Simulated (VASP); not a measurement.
# TiRh (P4/mmm) in VASP: notebook

The runs below take TiRh through single point, with PBEsol.

All numbers are computed with VASP 6.6.1; they aren't measurements. Logs are shortened: lines on timing, memory, paths and dates and some standing lists are left out, and cuts for length are marked.

## (1) The cell of the first run

The structure is tetragonal, space group P4/mmm (No. 123). Conventional cell: a = 2.913 Å, b = 2.913 Å, c = 3.518 Å, α = 90.00°, β = 90.00°, γ = 90.00°. Ti (site symmetry 4/mmm) has 8 Rh at 2.71 Å and 6 Ti at 2.91 to 3.52 Å within 3.6 Å. Rh (site symmetry 4/mmm) has 8 Ti at 2.71 Å and 6 Rh at 2.91 to 3.52 Å within 3.6 Å.

## (2) Single point, PBEsol (strain -0.025 along x and y, +0.050 along z)

INCAR reads:

```
PREC = Accurate
ENCUT = 520
EDIFF = 1E-6
ISMEAR = 0
SIGMA = 0.15
LREAL = F
LASPH = T
NELM = 80
ALGO = Fast
ISIF = 2
LWAVE = F
LCHARG = T
GGA = PS
LELF = T
LVHAR = T
NBANDS = 20
```

KPOINTS reads:

```
Automatic mesh
0
Gamma
  16 16 14
```

POSCAR reads:

```
TiRh
1.0
    2.9133000000      0.0000000000      0.0000000000
    0.0000000000      2.9133000000      0.0000000000
    0.0000000000      0.0000000000      3.5175000000
Ti Rh
1 1
Direct
    0.5000000000      0.5000000000      0.5000000000
    0.0000000000      0.0000000000      0.0000000000
```

Potentials or basis: VASP PAW PBE potentials, release 64 (Ti_sv, Rh_pv).

Launch:

```sh
$ cat potpaw_PBE.64/Ti_sv/POTCAR potpaw_PBE.64/Rh_pv/POTCAR > POTCAR
$ mpirun -np 1 vasp_std > vasp.out
```

OUTCAR:

```text
PREC = Accurate
   ENCUT = 520
   EDIFF = 1E-6
   ISMEAR = 0
   LREAL = F
   LASPH = T
   NELM = 80
   ISIF = 2
   GGA = PS

 ion  position               nearest neighbor table
   1  0.500  0.500  0.500-   2 2.71   2 2.71   2 2.71   2 2.71   2 2.71   2 2.71   2 2.71   2 2.71

   2  0.000  0.000  0.000-   1 2.71   1 2.71   1 2.71   1 2.71   1 2.71   1 2.71   1 2.71   1 2.71

  LATTYP: Found a simple tetragonal cell.
 ALAT       =     2.9133000000
 C/A-ratio  =     1.2073936773

  Lattice vectors:

 A1 = (   2.9133000000,   0.0000000000,   0.0000000000)
 A2 = (   0.0000000000,   2.9133000000,   0.0000000000)
 A3 = (   0.0000000000,   0.0000000000,   3.5175000000)

Analysis of symmetry for initial positions (statically):
=====================================================================
 Subroutine PRICEL returns:
 Original cell was already a primitive cell.

 Routine SETGRP: Setting up the symmetry group for a
 simple tetragonal supercell.

 Subroutine GETGRP returns: Found 16 space group operations
 (whereof 16 operations were pure point group operations)
 out of a pool of 16 trial point group operations.

The static configuration has the point symmetry D_4h.

Analysis of symmetry for dynamics (positions and initial velocities):
=====================================================================
 Subroutine PRICEL returns:
 Original cell was already a primitive cell.

 Routine SETGRP: Setting up the symmetry group for a
 simple tetragonal supercell.

 Subroutine GETGRP returns: Found 16 space group operations
 (whereof 16 operations were pure point group operations)
 out of a pool of 16 trial point group operations.

The dynamic configuration has the point symmetry D_4h.

 Subroutine INISYM returns: Found 16 space group operations
 (whereof 16 operations are pure point group operations),
 and found     1 'primitive' translations

----------------------------------------------------------------------------------------

                                     Primitive cell

  volume of cell :      29.8541

  direct lattice vectors                    reciprocal lattice vectors
     2.913300000  0.000000000  0.000000000     0.343253355  0.000000000  0.000000000
     0.000000000  2.913300000  0.000000000     0.000000000  0.343253355  0.000000000
     0.000000000  0.000000000  3.517500000     0.000000000  0.000000000  0.284292822

[... 74 lines left out ...]
   PREC   = accura    normal or accurate (medium, high low for compatibility)
   ISTART =      0    job   : 0-new  1-cont  2-samecut
   ICHARG =      2    charge: 1-file 2-atom 10-const
   ISPIN  =      1    spin polarized calculation?
   LNONCOLLINEAR =      F non collinear calculations
   LSORBIT =      F    spin-orbit coupling
   LASPH  =      T    aspherical Exc in radial PAW
   ENCUT  =  520.0 eV  38.22 Ry    6.18 a.u.   5.42  5.42  6.54*2*pi/ulx,y,z
   NELM   =     80;   NELMIN=  2; NELMDL= -5     # of ELM steps
   EDIFF  = 0.1E-05   stopping-criterion for ELM
   LREAL  =      F    real-space projection
   EDIFFG = 0.1E-04   stopping-criterion for IOM
   NSW    =      0    number of steps for IOM
   IBRION =     -1    ionic relax: 0-MD 1-quasi-New 2-CG
   NFREE  =      0    steps in history (QN), initial steepest desc. (CG)
   ISIF   =      2    stress and relaxation
   ISYM   =      2    0-nonsym 1-usesym 2-fastsym
   POTIM  = 0.5000    time-step for ionic-motion
   TEBEG  =    0.0;   TEEND  =   0.0 temperature during run
   PSTRESS=    0.0 pullay stress
   NELECT =      27.0000    total number of electrons
   NUPDOWN=      -1.0000    fix difference up-down
   EMIN   =  10.00;   EMAX   =-10.00  energy-range for DOS
   EFERMI =   0.00;   METHOD = LEGACY
   ISMEAR =     0;   SIGMA  =   0.15  broadening in eV -4-tet -1-fermi 0-gaus
   EFERMI_NEDOS =   21; number of points for ismear=-14 and -15
   IALGO  =     68    algorithm
   IMIX   =      4    mixing-type and parameters
     AMIX     =   0.40;   BMIX     =  1.00
     AMIX_MAG =   1.60;   BMIX_MAG =  1.00
  volume/ion in A,a.u.               =      14.93       100.73
  Fermi-wavevector in a.u.,A,eV,Ry     =   1.583171  2.991760 34.102069  2.506431
  Thomas-Fermi vector in A             =   2.682983
   LORBIT       =      0    0 simple, 1 ext, 2 COOP (PROOUT), +10 PAW based schemes
   GGA     = PS    functional components
   LHFCALC =     F    Hartree Fock is set to
   AEXX    =    0.0000 exact exchange contribution
   IVDW    =     0    specifies the selected vdW correction
   LEPSILON=     F    determine dielectric tensor
   LRPA    =     F    only Hartree local field effects (RPA)
 non-spin polarized calculation
 RMM-DIIS sequential band-by-band and
 Gauss-broadening in eV      SIGMA  =   0.15
  energy-cutoff  :      520.00
  volume of cell :       29.85
 maximum number of plane-waves:       827
 NGX is ok and might be reduce to    24
   NGX = 11   NGY = 11   NGZ = 13

 number of electron      27.0000006 magnetization

 Free energy of the ion-electron system (eV)
  ---------------------------------------------------
  ext. energy  EPLUGINS =         0.00000000
  ---------------------------------------------------
  free energy    TOTEN  =       -17.94616777 eV

  energy without entropy =      -17.91942582  energy(sigma->0) =      -17.93279679

 E-fermi :  10.4029     XC(G=0): -13.0401

 val. band max:       10.3968513808   @ k =   0.5000   0.1250   0.0000
 cond. band min:      10.4059719867   @ k =   0.4375   0.0625   0.0000
 fundamental gap:      0.0091206058
 Fermi energy:        10.4028580412

 k-point     1 :       0.0000    0.0000    0.0000
  band No.  band energies     occupation
      1     -46.6653      2.00000
      2     -36.1348      2.00000
      3     -36.0430      2.00000
      4     -36.0430      2.00000
      5     -22.9600      2.00000
      6     -22.8108      2.00000
[... 541 lines left out ...]
     19      14.5530      0.00000
     20      24.5769      0.00000

 [... further k-points ...]
[... 5 lines left out ...]
  --------------------------------------------------------------------------------------
  -------------------------------------------------------------------------------------
  Total       -0.9470110     -0.9470110     -1.8314643      0.0000000      0.0000000      0.0000000
  in kB      -50.8230893    -50.8230893    -98.2889111      0.0000000      0.0000000      0.0000000
  external PRESSURE =     -66.6450299 kB  Pullay stress =       0.0000000 kB

 VOLUME and BASIS-vectors are now :
 -----------------------------------------------------------------------------
  energy-cutoff  :      520.00
  volume of cell :       29.85
      direct lattice vectors                 reciprocal lattice vectors
     2.913300000  0.000000000  0.000000000     0.343253355  0.000000000  0.000000000
     0.000000000  2.913300000  0.000000000     0.000000000  0.343253355  0.000000000
     0.000000000  0.000000000  3.517500000     0.000000000  0.000000000  0.284292822

 POSITION                                       TOTAL-FORCE (eV/Angst)
 -----------------------------------------------------------------------------------
      1.45665      1.45665      1.75875         0.000000      0.000000      0.000000
      0.00000      0.00000      0.00000         0.000000      0.000000      0.000000
 -----------------------------------------------------------------------------------
    total drift:                                0.000000      0.000000     -0.000000

  FREE ENERGIE OF THE ION-ELECTRON SYSTEM (eV)
  ---------------------------------------------------
  free  energy   TOTEN  =       -17.9461677677 eV

  energy  without entropy=      -17.9194258153  energy(sigma->0) =      -17.93279679
```

stdout:

```text
POSCAR found type information on POSCAR TiRh
 POSCAR found :  2 types and       2 ions
 scaLAPACK will be used
 -----------------------------------------------------------------------------
|                                                                             |
|                                                                             |
|     You enforced a specific xc type in the INCAR file but a different       |
|     I HOPE YOU KNOW WHAT YOU ARE DOING!                                     |
|                                                                             |
 -----------------------------------------------------------------------------

 LDA part: xc-table for (Slater+PW92), standard interpolation
 POSCAR, INCAR and KPOINTS ok, starting setup
 FFT: planning ... GRIDC
 FFT: planning ... GRID_SOFT
 FFT: planning ... GRID
 WAVECAR not read
 entering main loop
WARNING in EDDRMM: call to ZHEGV failed, returncode =   6  3     18
WARNING in EDDRMM: call to ZHEGV failed, returncode =   8  4     15
WARNING in EDDRMM: call to ZHEGV failed, returncode =   6  3     10
WARNING in EDDRMM: call to ZHEGV failed, returncode =   6  3      8
WARNING in EDDRMM: call to ZHEGV failed, returncode =   6  3     12
WARNING in EDDRMM: call to ZHEGV failed, returncode =   6  3      8
WARNING in EDDRMM: call to ZHEGV failed, returncode =   6  3     13
WARNING in EDDRMM: call to ZHEGV failed, returncode =   6  3     17
WARNING in EDDRMM: call to ZHEGV failed, returncode =   8  4      9
WARNING in EDDRMM: call to ZHEGV failed, returncode =   6  3      8
WARNING in EDDRMM: call to ZHEGV failed, returncode =   8  4     19
WARNING in EDDRMM: call to ZHEGV failed, returncode =   8  4     10
WARNING in EDDRMM: call to ZHEGV failed, returncode =   6  3     13
```

Run time: 3.3 min. Hardware: 1 thread of Intel Xeon 6975P-C (Granite Rapids), shared host; peak memory 0.32 GiB.

Results:

```
Free energy            : -17.9462 eV
Pressure               : -6.7 GPa
Band gap on the k mesh : zero (an odd number of electrons rules out a gap without spin polarisation)
```

Caveat: the cell differs from its parent crystal (strain -0.025 along x and y, +0.050 along z); the cell stands under tension; the PAW data sets were made with another functional, which shifts forces and pressure a little.

## (3) Single point, PBEsol (strain +0.000 along x and y, +0.025 along z)

INCAR: that of step 2 with these lines changed.

```diff
@@ -11,6 +11,4 @@
 LWAVE = F
-LCHARG = T
+LCHARG = F
 GGA = PS
-LELF = T
-LVHAR = T
 NBANDS = 20
```

KPOINTS is that of step 2.

POSCAR reads:

```
TiRh
1.0
    2.9880000000      0.0000000000      0.0000000000
    0.0000000000      2.9880000000      0.0000000000
    0.0000000000      0.0000000000      3.4337500000
Ti Rh
1 1
Direct
    0.5000000000      0.5000000000      0.5000000000
    0.0000000000      0.0000000000      0.0000000000
```

Potentials or basis: VASP PAW PBE potentials, release 64 (Ti_sv, Rh_pv).

Launch:

```sh
$ cat potpaw_PBE.64/Ti_sv/POTCAR potpaw_PBE.64/Rh_pv/POTCAR > POTCAR
$ mpirun -np 1 vasp_std > vasp.out
```

It took 2.3 min on 1 thread of Intel Xeon 6975P-C (Granite Rapids), shared host; peak memory 0.32 GiB.

It converged, with:

| Quantity | Value |
| --- | --- |
| Free energy | -17.9146 eV |
| Pressure | -11.1 GPa |
| Band gap on the k mesh | zero (an odd number of electrons rules out a gap without spin polarisation) |

Stress tensor (GPa, compression positive):
```
-11.08   0.00   0.00
  0.00 -11.08   0.00
  0.00   0.00 -11.00
```

Levels at points of the mesh, in eV from the Fermi level:
```tsv
k point	band 9	band 10	band 11	band 12	band 13	band 14	band 15	band 16	band 17	band 18
(0.00, 0.00, 0.00)	-4.98	-4.83	-2.31	-2.31	-1.54	0.24	1.25	2.49	2.60	2.60
(0.50, 0.00, 0.00)	-3.55	-3.11	-2.98	-2.25	-1.56	-0.81	-0.24	0.68	1.27	1.58
(0.50, 0.50, 0.00)	-4.72	-4.03	-4.03	-0.30	0.78	1.53	1.53	2.09	2.79	2.79
(0.00, 0.00, 0.50)	-3.98	-3.83	-2.07	-2.07	-1.19	-1.18	-0.62	0.88	0.88	1.95
(0.50, 0.00, 0.50)	-4.83	-3.02	-2.88	-1.39	0.21	0.53	0.57	0.67	2.54	2.60
(0.50, 0.50, 0.50)	-3.67	-3.67	-1.98	-1.43	-1.43	-0.99	-0.28	2.15	2.84	8.34
```

Caveat: the cell differs from its parent crystal (strain +0.000 along x and y, +0.025 along z); the cell stands under tension; the PAW data sets were made with another functional, which shifts forces and pressure a little.

## (4) Single point, PBEsol (strain +0.000 along x and y, +0.050 along z)

INCAR reads:

```
PREC = Accurate ; ENCUT = 520
EDIFF = 1E-7 ; ISMEAR = 0
SIGMA = 0.15 ; LREAL = False
LASPH = True ; NELM = 80
ALGO = Fast ; ISIF = 2
LWAVE = False ; LCHARG = False
GGA = PS ; NBANDS = 20
```

KPOINTS is that of step 3.

POSCAR: that of step 3 with these lines changed.

```diff
@@ -4,3 +4,3 @@
     0.0000000000      2.9880000000      0.0000000000
-    0.0000000000      0.0000000000      3.4337500000
+    0.0000000000      0.0000000000      3.5175000000
 Ti Rh
```

Launch:

```sh
$ cat potpaw_PBE.64/Ti_sv/POTCAR potpaw_PBE.64/Rh_pv/POTCAR > POTCAR
$ mpirun -np 1 vasp_std > vasp.out
```

Run time: 3 min. Hardware: 1 thread of Intel Xeon 6975P-C (Granite Rapids), shared host; peak memory 0.33 GiB.

It converged, with:

| Property | Result |
| --- | --- |
| Free energy | -17.8519 eV |
| Pressure | -14.7 GPa |
| Band gap on the k mesh | zero (an odd number of electrons rules out a gap without spin polarisation) |

Stress tensor (GPa, compression positive):
```
-14.07   0.00   0.00
  0.00 -14.07   0.00
  0.00   0.00 -15.99
```

Levels at points of the mesh, in eV from the Fermi level:
```tsv
k point	band 10	band 11	band 12	band 13	band 14	band 15	band 16	band 17
(0.00, 0.00, 0.00)	-4.59	-2.18	-2.18	-1.32	0.18	1.27	2.47	2.58
(0.50, 0.00, 0.00)	-2.95	-2.91	-2.08	-1.44	-0.70	-0.28	0.76	1.39
(0.50, 0.50, 0.00)	-3.92	-3.92	-0.16	0.89	1.67	1.67	2.18	2.74
(0.00, 0.00, 0.50)	-3.80	-1.90	-1.90	-1.11	-1.03	-0.76	0.99	0.99
(0.50, 0.00, 0.50)	-2.78	-2.63	-1.44	0.33	0.56	0.57	0.59	2.46
(0.50, 0.50, 0.50)	-3.49	-1.92	-1.29	-1.29	-0.97	-0.15	2.08	2.87
```

Caveat: the cell differs from its parent crystal (strain +0.000 along x and y, +0.050 along z); the cell stands under tension; the PAW data sets were made with another functional, which shifts forces and pressure a little.

## (5) Single point, PBEsol (strain +0.025 along x and y, +0.000 along z)

INCAR reads:

```
ALGO     = Fast           # electronic algorithm
EDIFF    = 1E-6           # SCF threshold, eV
ENCUT    = 520            # plane-wave cutoff, eV
GGA      = PS             # functional
ISIF     = 2              # what is computed and relaxed
ISMEAR   = 0              # smearing method
LASPH    = T              # aspherical terms in the spheres
LCHARG   = T              # write CHGCAR
LELF     = T              # ELF
LREAL    = F              # projectors in reciprocal space
LVHAR    = T            
LWAVE    = F              # write WAVECAR
NBANDS   = 20             # bands
NELM     = 100            # most SCF steps
PREC     = Accurate       # precision mode
SIGMA    = 0.15           # smearing width, eV
```

KPOINTS reads:

```
k-points
0
Gamma
  16 16 14
```

POSCAR reads:

```
TiRh
1.0
    3.0627000000      0.0000000000      0.0000000000
    0.0000000000      3.0627000000      0.0000000000
    0.0000000000      0.0000000000      3.3500000000
Ti Rh
1 1
Direct
    0.5000000000      0.5000000000      0.5000000000
    0.0000000000      0.0000000000      0.0000000000
```

Launch:

```sh
$ cat potpaw_PBE.64/Ti_sv/POTCAR potpaw_PBE.64/Rh_pv/POTCAR > POTCAR
$ mpirun -np 1 vasp_std > vasp.out
```

Wall time 2.6 min (1 thread of Intel Xeon 6975P-C (Granite Rapids), shared host); peak memory 0.32 GiB.

The run converged. Its results:

| Quantity | Value |
| --- | --- |
| Free energy | -17.8442 eV |
| Pressure | -14.5 GPa |
| Band gap on the k mesh | zero (an odd number of electrons rules out a gap without spin polarisation) |

Stress tensor (GPa, compression positive):
```
-15.34   0.00   0.00
  0.00 -15.34   0.00
  0.00   0.00 -12.87
```

Levels at points of the mesh, in eV from the Fermi level:
```csv
k point,band 9,band 10,band 11,band 12,band 13,band 14,band 15,band 16,band 17,band 18
"(0.00, 0.00, 0.00)",-4.87,-4.78,-2.31,-2.31,-1.80,0.38,1.06,2.31,2.39,2.39
"(0.50, 0.00, 0.00)",-3.56,-3.25,-2.80,-2.35,-1.62,-0.89,-0.10,0.49,0.87,1.43
"(0.50, 0.50, 0.00)",-4.69,-3.80,-3.80,-0.54,0.44,1.12,1.12,1.69,2.49,2.60
"(0.00, 0.00, 0.50)",-3.84,-3.72,-2.22,-2.22,-1.38,-1.14,-0.32,0.61,0.61,1.67
"(0.50, 0.00, 0.50)",-4.78,-3.16,-3.07,-1.14,-0.04,0.48,0.51,0.80,2.29,2.45
"(0.50, 0.50, 0.50)",-3.70,-3.70,-1.88,-1.54,-1.54,-0.93,-0.52,2.11,2.52,7.84
```

Caveat: the cell differs from its parent crystal (strain +0.025 along x and y, +0.000 along z); the cell stands under tension; the PAW data sets were made with another functional, which shifts forces and pressure a little.

## (6) Single point, PBEsol (strain +0.025 along x and y, +0.025 along z)

INCAR: that of step 5 with these lines changed.

```diff
@@ -1,3 +1,3 @@
 ALGO     = Fast           # electronic algorithm
-EDIFF    = 1E-6           # SCF threshold, eV
+EDIFF    = 1E-7           # SCF threshold, eV
 ENCUT    = 520            # plane-wave cutoff, eV
```

KPOINTS is that of step 5.

POSCAR: that of step 5 with these lines changed.

```diff
@@ -4,3 +4,3 @@
     0.0000000000      3.0627000000      0.0000000000
-    0.0000000000      0.0000000000      3.3500000000
+    0.0000000000      0.0000000000      3.4337500000
 Ti Rh
```

Potentials or basis: VASP PAW PBE potentials, release 64 (Ti_sv, Rh_pv).

Launch:

```sh
$ cat potpaw_PBE.64/Ti_sv/POTCAR potpaw_PBE.64/Rh_pv/POTCAR > POTCAR
$ mpirun -np 1 vasp_std > vasp.out
```

It took 3.7 min on 1 thread of Intel Xeon 6975P-C (Granite Rapids), shared host; peak memory 0.33 GiB.

The run converged. Its results:

* Free energy: -17.7714 eV
* Pressure: -17.9 GPa
* Band gap on the k mesh: zero (an odd number of electrons rules out a gap without spin polarisation)

Stress tensor (GPa, compression positive):
```
-18.29   0.00   0.00
  0.00 -18.29   0.00
  0.00   0.00 -17.03
```

Levels at points of the mesh, in eV from the Fermi level:
```
           k point  band 9  band 10  band 11  band 12  band 13  band 14  band 15  band 16  band 17  band 18
(0.00, 0.00, 0.00)   -4.68    -4.57    -2.21    -2.21    -1.61     0.30     1.10     2.27     2.36     2.36
(0.50, 0.00, 0.00)   -3.38    -3.10    -2.77    -2.20    -1.53    -0.78    -0.15     0.57     0.97     1.44
(0.50, 0.50, 0.00)   -4.49    -3.73    -3.73    -0.43     0.56     1.26     1.26     1.79     2.51     2.55
(0.00, 0.00, 0.50)   -3.71    -3.69    -2.06    -2.06    -1.24    -1.08    -0.49     0.72     0.72     1.72
(0.50, 0.00, 0.50)   -4.60    -2.95    -2.84    -1.21     0.05     0.48     0.50     0.70     2.36     2.37
(0.50, 0.50, 0.50)   -3.54    -3.54    -1.83    -1.41    -1.41    -0.93    -0.41     2.02     2.54     7.75
```

Caveat: the cell differs from its parent crystal (strain +0.025 along x and y, +0.025 along z); the cell stands under tension; the PAW data sets were made with another functional, which shifts forces and pressure a little.

## (7) The runs side by side

| cell | further INCAR settings | gap on the mesh (eV) | pressure (GPa) |
| --- | --- | --- | --- |
| a = 2.913, b = 2.913, c = 3.518 Å, 2 atoms | ALGO = Fast; EDIFF = 1e-06; NBANDS = 20 | none | -6.7 |
| a = 2.988, b = 2.988, c = 3.434 Å, 2 atoms | ALGO = Fast; EDIFF = 1e-06; NBANDS = 20 | none | -11.1 |
| a = 2.988, b = 2.988, c = 3.518 Å, 2 atoms | ALGO = Fast; EDIFF = 1e-07; NBANDS = 20 | none | -14.7 |
| a = 3.063, b = 3.063, c = 3.350 Å, 2 atoms | ALGO = Fast; EDIFF = 1e-06; NBANDS = 20 | none | -14.5 |
| a = 3.063, b = 3.063, c = 3.434 Å, 2 atoms | ALGO = Fast; EDIFF = 1e-07; NBANDS = 20 | none | -17.9 |

Alike in all rows: task single point; level PBEsol; potentials or basis VASP PAW PBE potentials, release 64 (Ti_sv, Rh_pv); no spin polarisation; k mesh 16 × 16 × 14; cutoff (eV) 520; smearing gaussian 0.15 eV.

Caveats: the cell stands under tension; the PAW data sets were made with another functional, which shifts forces and pressure a little.

Absolute energies hang on the potentials; compare differences alone.
